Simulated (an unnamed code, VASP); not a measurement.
## TaS2 in two plane-wave programs

One calculation is typed for both programs; each brings its own data sets and cutoff. How far apart do they land? The cell comes out of the VASP series on this material, whose earlier steps may have relaxed, scaled or displaced it; both programs get it as it stands.

Program: the unnamed code. Level of theory: plane waves, with VASP 6.6.1 beside it; band structure at HSE06. Results are calculated unless marked as measured.

## (1) Starting point

It takes space group P6_3/mmc (No. 194, hexagonal). The conventional cell has a = 3.296 Å, b = 3.296 Å, c = 12.255 Å, α = 90.00°, β = 90.00°, γ = 120.00°. Nearest to Ta lie 6 S at 2.46 Å. S has 3 Ta at 2.46 Å nearest. Farther neighbours and most contacts between anions are not listed.

## (2) the unnamed code: band structure, HSE06

The unnamed code runs on its default PAW (the set named soft_2) files.

The same path points are solved in both programs, so levels can be compared one by one.

Contents of input.yaml:

```yaml
crystal:
  lattice:
    - [3.2957885858, 0.0, 0.0]
    - [-1.6478942929, 2.8542366408, 0.0]
    - [0.0, 0.0, 12.2546584145]
  atoms:
    - { symbol: Ta, position: [0.0, 0.0, 0.25] }
    - { symbol: Ta, position: [0.0, 0.0, 0.75] }
    - { symbol: S, position: [0.3333333333, 0.6666666667, 0.1228084195] }
    - { symbol: S, position: [0.6666666667, 0.3333333333, 0.6228084195] }
    - { symbol: S, position: [0.3333333333, 0.6666666667, 0.3771915805] }
    - { symbol: S, position: [0.6666666667, 0.3333333333, 0.8771915805] }
hamiltonian:
  xc: { exchange: pbe, correlation: pbe, exx: { coeff: 0.25, omega: 0.2 } }
  pseudopotentials: { kind: paw }
kpoints:
  mp_grid: { grid: [5, 5, 2] }
  band_path:
    path:
      - [0.0, 0.0, 0.0]
      - [0.4, 0.0, 0.0]
      - [0.4, 0.2, 0.0]
      - [0.2, 0.2, 0.0]
      - [0.0, 0.0, 0.1]
      - [0.0, 0.0, 0.5]
      - [0.4, 0.0, 0.5]
      - [0.4, 0.2, 0.5]
      - [0.2, 0.2, 0.5]
      - [0.5, 0.0, 0.4]
      - [0.33333, 0.33333, 0.0]
      - [0.33333, 0.33333, 0.5]
    npoints: 1
scf:
  occupations: { method: gaussian, width: 0.05 }
  n_extra_bands: 9
output:
  forces: true
  stress: true
  eigenvalues: true
```

Command:

```
dft run input.yaml --threads 4 --pin off --max-ram 9216MiB --backend cpu --events-out ev --progress --plain --runs-dir out
```

Numbers of over 12 decimals in the logs are rounded to 6 here.

Log:

```text
Warning: output.stress: scf.convergence.dr2_threshold = 1e-7 eV (the SCF's general default) is looser than the 6e-10 eV advised for a printed stress (1e-10 eV for each atom of the cell: 6). What an SCF threshold leaves in a stress goes as its square root, and in the free energy as the threshold itself, and one threshold admits the most on a small cell: [figures from the program's tests cut] Set scf.convergence.dr2_threshold to 6e-10 eV or tighter. The threshold is an SCF's pass mark: one that does not reach it within its budget of iterations ends unconverged, or closes short of it on a stop that the run arms, and scf.convergence.dr2_threshold's page says what that costs each kind of run
Warning: output.stress: scf.exx.energy_threshold = 1e-6 eV is looser than the 6e-8 eV advised for a stress under a hybrid functional (1e-8 eV for each atom of the cell: 6). Every SCF of the exchange loop can meet its threshold on dr2 while the loop round them stops early: no threshold on dr2 bounds what that leaves in the stress. Set scf.exx.energy_threshold to 6e-8 eV or tighter. The threshold is the loop's pass mark: a loop that does not reach it within its budget of cycles ends unconverged, and scf.exx.energy_threshold's page has the law
scf.n_extra_bands = 9 over 25 filled bands (N_el = 50.0): the run solves 34 bands
Engine: dft, aarch64-unknown-linux-gnu
Pseudopotentials: kind: paw
Pseudopotential: Ta, paw, valence charge 13, recommended cutoff 420 eV (normal), Ta.paw
Pseudopotential: S, paw, valence charge 6, recommended cutoff 420 eV (normal), S.paw
Functional definition: unnamed
  parameter a_1 = 0.25
  parameter omega_1 = 0.2/angstrom
  exchange = pbe_x + (-a_1)*pbe_x_sr(omega_1) + a_1*exact_x_sr(omega_1)
  correlation = pbe_c
Crystal: 6 atoms, lattice volume = 115.279 Å³
Basis set: ecut = 420 eV, 2321 PW (Γ), exchange–correlation on 48×48×180 points (8 copies of the dense FFT grid, shifted against one another)
Bands: 34, of which v1, the nominal top of the filled ones, is band 25 counted from 1 (24 counted from 0)
Symmetry: 24 space group operations
Space group: P63/mmc (ITA 194), of the structure as read, at distance tolerance 4.9e-5 Å
k-points: 10 of 50
Non-local potential: Ta, projectors of the file, l = 0: 3, l = 1: 2, l = 2: 2, l = 3: 1
Non-local potential: S, projectors of the file, l = 0: 2, l = 1: 2, l = 2: 2
PAW form: soft (Blöchl's): semilocal exchange-correlation on the pseudo side does not see the compensation charge
PAW frozen core: Ta, regenerated for the run's functional, and the local potential with it (the file was generated under x = pbe(κ = 0.804, μ = 0.219515), c = pbe(β = 0.066725))
PAW frozen core: S, regenerated for the run's functional, and the local potential with it (the file was generated under x = pbe(κ = 0.804, μ = 0.219515), c = pbe(β = 0.066725))
PAW one-centre angular grid: Ta, 590 points (default); XC on 64 Gauss nodes
PAW one-centre angular grid: S, 110 points (default); XC on 64 Gauss nodes
Initial density: superposition of atomic densities (neutral atoms: chi_scale 0, normalization atom), corrected by the library's trained network
Initial wavefunctions: pseudopotential atomic-orbital guess
Functional: x = pbe(κ = 0.804, μ = 0.219515), c = pbe(β = 0.066725), warm-up for x = pbe(κ = 0.804, μ = 0.219515) + 0.25 (exact − pbe) at short range (hse, ω = 0.2 Å⁻¹), c = pbe(β = 0.066725)
SCF iter   1: F=—  HF=-23479.064969 eV  |F-HF|=—  |Δ(HF+E_count)|=         —  Δρ=5.19e-3  dr2=3.87e-2  ethr=1.77e-3  ⟨swp⟩=5.5  Hψ=1425  notcnv=0
preconditioner: auto → none  [insulator: Δε(μ)=0.246 eV  Ē_g=8.948 eV  σ=0.050 eV  W_gap=0.70  n_scr=26 (ndim 8)  ℏωp=20.2 eV  f_vac=0.012  D(μ)=2.89/eV (n_scr^D=8)]
SCF iter   2: F=—  HF=-23479.072700 eV  |F-HF|=—  |Δ(HF+E_count)|=   7.73e-3  Δρ=4.28e-3  dr2=6.74e-2  ethr=7.74e-5  ⟨swp⟩=3.8  Hψ=999  notcnv=0
SCF iter   3: F=—  HF=-23479.063430 eV  |F-HF|=—  |Δ(HF+E_count)|=   9.27e-3  Δρ=1.67e-3  dr2=5.95e-3  ethr=7.74e-5  ⟨swp⟩=3.5  Hψ=882  notcnv=0  defer=1
iter 4 solved again at ethr=5.79e-7 eV; its pass at ethr=1.19e-5 eV (dr2=2.90e-4 eV) is discarded
SCF iter   4: F=—  HF=-23479.063948 eV  |F-HF|=—  |Δ(HF+E_count)|=   5.18e-4  Δρ=6.89e-4  dr2=2.49e-4  ethr=5.79e-7  ⟨swp⟩=3.0  Hψ=1265  notcnv=0
eigensolver tolerance schedule: the retry pair's looser diagonalisation over-reported the residual by 0.16 of it (diagonalisation noise at 0.17 of the residual, at the tolerance the schedule requests for it); recorded, not acted on — ethr = c·dr2/N_el stays at c = 1.0e-1
SCF iter   5: F=—  HF=-23479.064412 eV  |F-HF|=—  |Δ(HF+E_count)|=   4.64e-4  Δρ=1.48e-4  dr2=6.68e-6  ethr=4.98e-7  ⟨swp⟩=3.0  Hψ=703  notcnv=0
SCF iter   6: F=—  HF=-23479.064439 eV  |F-HF|=—  |Δ(HF+E_count)|=   2.67e-5  Δρ=1.15e-5  dr2=1.01e-7  ethr=1.34e-8  ⟨swp⟩=3.0  Hψ=760  notcnv=0
SCF iter   7: F=—  HF=-23479.064439 eV  |F-HF|=—  |Δ(HF+E_count)|=   1.63e-7  Δρ=2.17e-6  dr2=1.21e-8  ethr=2.03e-10  ⟨swp⟩=3.7  Hψ=814  notcnv=0
SCF iter   8: F=-23479.064439 eV  HF=-23479.064439 eV  |F-HF|=1.13e-10  |Δ(HF+E_count)|=   2.82e-9  Δρ=2.73e-7  dr2=7.54e-11  ethr=2.42e-11  ⟨swp⟩=3.0  Hψ=682  notcnv=0
SCF 1 converged in 8 iterations: F = -23479.064439 eV  dr2 = 7.54e-11
  greatest PAW one-centre occupation: 0.998 electrons in one spin orbital (limit 2), on the Ta atom at site 1 (counted from 0), in its partial waves of l = 0
Initial density: handed on by an earlier stage of this run
Initial wavefunctions: those handed on with the density
Functional: x = pbe(κ = 0.804, μ = 0.219515) + 0.25 (exact − pbe) at short range (hse, ω = 0.2 Å⁻¹), c = pbe(β = 0.066725)
Exchange kernel: α = 0.2500, screened, ω = 0.2000 Å⁻¹, Wigner–Seitz truncation, v(0) = 1118.1494 eV·Å³, q-mesh 5×5×2, nearest image of the exchange supercell L = 16.48 Å, pair-density grid 15×15×54, without the augmentation charges, whose exchange is taken in its separable form by FFT convolution over the k-point mesh (sized by the pseudopotential files, 20×20×90 at the most), smooth part of the exact exchange by density-matrix convolution
Frozen-core exchange: fock
iter 1 solved again at ethr=2.40e-4 eV; its pass at ethr=1.00e-1 eV (dr2=1.20e-1 eV) is discarded
[...]
preconditioner: auto → none  [insulator: Δε(μ)=0.350 eV  Ē_g=10.432 eV  σ=0.050 eV  W_gap=0.76  n_scr=26 (ndim 8)  ℏωp=20.2 eV  f_vac=0.014  D(μ)=3.26/eV (n_scr^D=26)]
SCF iter   2: F=—  HF=-23482.581062 eV  |F-HF|=—  |Δ(HF+E_count)|=   1.57e-2  Δρ=5.98e-3  dr2=1.57e-1  ethr=2.40e-4  ⟨swp⟩=3.8  Hψ=949  notcnv=0
SCF iter   3: F=—  HF=-23482.544116 eV  |F-HF|=—  |Δ(HF+E_count)|=   3.69e-2  Δρ=2.06e-3  dr2=4.36e-3  ethr=2.40e-4  ⟨swp⟩=3.2  Hψ=850  notcnv=0
SCF iter   4: F=—  HF=-23482.543017 eV  |F-HF|=—  |Δ(HF+E_count)|=   1.10e-3  Δρ=4.77e-4  dr2=1.76e-4  ethr=7.89e-6  ⟨swp⟩=3.0  Hψ=774  notcnv=0
SCF iter   5: F=—  HF=-23482.543086 eV  |F-HF|=—  |Δ(HF+E_count)|=   6.87e-5  Δρ=1.63e-4  dr2=2.47e-5  ethr=2.48e-7  ⟨swp⟩=3.0  Hψ=750  notcnv=0
SCF iter   6: F=-23482.543107 eV  HF=-23482.543107 eV  |F-HF|=6.34e-7  |Δ(HF+E_count)|=   2.12e-5  Δρ=2.93e-5  dr2=2.01e-6  ethr=2.65e-8  ⟨swp⟩=3.6  Hψ=920  notcnv=0
SCF 2 stopped early in 6 iterations: F = -23482.543107 eV  dr2 = 2.01e-6
  Residual-converged pass: ⟨swp⟩=4.0  Hψ=961  notcnv=0  max |occ|·‖R‖ = 6.0e-6 eV (tolerance 6.7e-6 eV)  dr2=2.01e-6  dr2_onsite=1.60e-8  max |Δocc| = 3.5e-9
  greatest PAW one-centre occupation: 0.997 electrons in one spin orbital (limit 2), on the Ta atom at site 1 (counted from 0), in its partial waves of l = 0
hybrid outer 1: dexx = +1.542e-2 eV, tail = 2.00e-5 eV
Exchange kernel: α = 0.2500, screened, ω = 0.2000 Å⁻¹, Wigner–Seitz truncation, v(0) = 1118.1494 eV·Å³, q-mesh 5×5×2, nearest image of the exchange supercell L = 16.48 Å, pair-density grid 15×15×54, without the augmentation charges, whose exchange is taken in its separable form by FFT convolution over the k-point mesh (sized by the pseudopotential files, 20×20×90 at the most), smooth part of the exact exchange by density-matrix convolution
Frozen-core exchange: fock
SCF iter   1: F=—  HF=-23482.542967 eV  |F-HF|=—  |Δ(HF+E_count)|=         —  Δρ=6.83e-5  dr2=2.31e-6  ethr=2.00e-7  ⟨swp⟩=4.4  Hψ=918  notcnv=0
preconditioner: auto → none  [insulator: Δε(μ)=0.361 eV  Ē_g=10.347 eV  σ=0.050 eV  W_gap=0.76  n_scr=26 (ndim 8)  ℏωp=20.2 eV  f_vac=0.014  D(μ)=3.25/eV (n_scr^D=14)]
SCF iter   2: F=—  HF=-23482.542967 eV  |F-HF|=—  |Δ(HF+E_count)|=   3.60e-8  Δρ=3.42e-5  dr2=6.94e-7  ethr=4.36e-9  ⟨swp⟩=3.0  Hψ=707  notcnv=0
SCF iter   3: F=—  HF=-23482.542967 eV  |F-HF|=—  |Δ(HF+E_count)|=   4.95e-8  Δρ=1.53e-5  dr2=9.62e-7  ethr=1.35e-9  ⟨swp⟩=3.1  Hψ=786  notcnv=0
SCF iter   4: F=—  HF=-23482.542967 eV  |F-HF|=—  |Δ(HF+E_count)|=   2.35e-7  Δρ=3.63e-6  dr2=1.59e-8  ethr=1.35e-9  ⟨swp⟩=3.0  Hψ=673  notcnv=0
SCF iter   5: F=-23482.542967 eV  HF=-23482.542967 eV  |F-HF|=3.09e-10  |Δ(HF+E_count)|=   4.09e-9  Δρ=9.29e-7  dr2=6.93e-10  ethr=2.99e-11  ⟨swp⟩=3.3  Hψ=843  notcnv=0
SCF 3 converged in 5 iterations: F = -23482.542967 eV  dr2 = 6.93e-10
  Residual-converged pass: ⟨swp⟩=3.9  Hψ=918  notcnv=0  max |occ|·‖R‖ = 2.6e-7 eV (tolerance 2.7e-7 eV)  dr2=7.06e-10  dr2_onsite=3.13e-11  max |Δocc| = 4.2e-12
hybrid outer 2: dexx = +1.221e-6 eV, tail = 1.11e-8 eV, Δε = 1.75e-3 eV (about 3.99e-5 eV left of the loop's levels), ΔF = 6.46e-4 eV/Å (tail 1.87e-4)
NSCF: frozen V_eff on 12 k-points
hybrid SCF converged: 2 outer / 11 inner (+8 warm-up), last move |dexx| = 1.22e-6 eV, tail = 1.11e-8 eV
Stability not checked: this state was not tested for a lower state beside it, because the functional holds exact exchange (a hybrid, or Hartree-Fock), whose exchange loop this test does not read (fock_operator; see scf.lower_state_search)
Free energy (F): -23482.542967 eV
Frozen-core exchange: fock
Harris-Foulkes:  -23482.542967 eV  (|F-HF|=3.09e-10)
Internal energy: -23482.538916 eV  (E = F + TS)
E sigma→0 (E₀):  -23482.540942 eV
Entropy (-TS):   -0.004051 eV (-0.675 meV/atom)
Fermi energy:    9.846342 eV
--- Per-component energies (eV) ---
  E_band       = -459.610718
  E_kinetic    = 1158.149005
  E_local      = -2899.867178  (includes V_loc(G=0)·N_el)
  E_nonlocal   = 146.350132
  E_hartree    = 1110.659108
  E_xc         = -661.085980
  E_vxc        = -606.539689  (∫ρ·V_xc dr)
  E_exx        = -118.114892  (= α·E_x^exact, valence–valence)
  E_paw        = -19244.142898  (= ΣΔE_a)
  E_vpaw       = -242.792436  (= ΣTr[D̂ρ^β])
  E_aug_tail   = 0.000329  (compensation charges beyond the density's cutoff)
  E_ewald      = -2967.407186
  E_core_change = -7.079354  (= ΣΔE_core)
  E_smearing   = -0.004051  (= −TS)
  E_closure    = -0.000001  (closes the sum)
  Σ components = -23482.542967   (vs F -23482.542967, Δ=-3.64e-12)
--- Forces (eV/Å), atoms counted from 1 ---
  atom   1  Ta     0.00000000    -0.00000000     0.00000000
  atom   2  Ta    -0.00000000     0.00000000    -0.00000000
  atom   3  S     -0.00000000    -0.00000000     0.21185664
  atom   4  S     -0.00000000     0.00000000     0.21185664
  atom   5  S     -0.00000000    -0.00000000    -0.21185664
  atom   6  S      0.00000000     0.00000000    -0.21185664
  max |Σ_I F_I| component: 8.33e-17 eV/Å
--- Stress (GPa, compression-positive) ---
        2.259964       0.000000      -0.000000
        0.000000       2.259964       0.000000
       -0.000000       0.000000       0.164142
  P = ⅓ Tr σ = 1.5614 GPa (15.614 kbar)
--- Band table (eV; the first three rows and the last of 10) ---
  k-point 0: bands = [... 21 lower, 7.8379, 7.8379, 8.7895, 10.4842, 11.6664, 13.3406, 13.3406, 13.5204, ... 5 higher]
  k-point 1: bands = [... 21 lower, 7.8205, 7.8205, 7.8205, 11.2640, 11.2640, 13.3915, 13.3915, 13.3915, ... 5 higher]
  k-point 2: bands = [... 21 lower, 7.0794, 7.4169, 8.6289, 9.8931, 10.2380, 12.8097, 13.2007, 13.4529, ... 5 higher]
  k-point 9: bands = [... 21 lower, 6.0171, 7.2741, 7.2741, 9.9972, 9.9972, 13.2498, 13.2498, 14.4559, ... 5 higher]
```

The job ended after 60 s (4 threads of Arm Neoverse V2, shared host; peak memory 1.5 GiB; 3.6 min of CPU time).

Reading the cycles: dr2 is the Hartree energy of the density residual (eV), the measure of convergence; HF is the Harris–Foulkes estimate of the energy, which meets the free energy F at convergence.

(Part 1 of 2 ends here.)

[Lines on the potential files, build, host, timing and source positions are cut from VASP's logs without a mark.]

[Logs are printed without paths, hosts, clocks, repeated set-up lines and the standing remarks that a program may print on its own settings, such as how far it seeks lower states.]

[Hosts, paths, dates, database ids (printed as entryN), source tags and the programs' standing remarks are cut or masked in the printed files.]
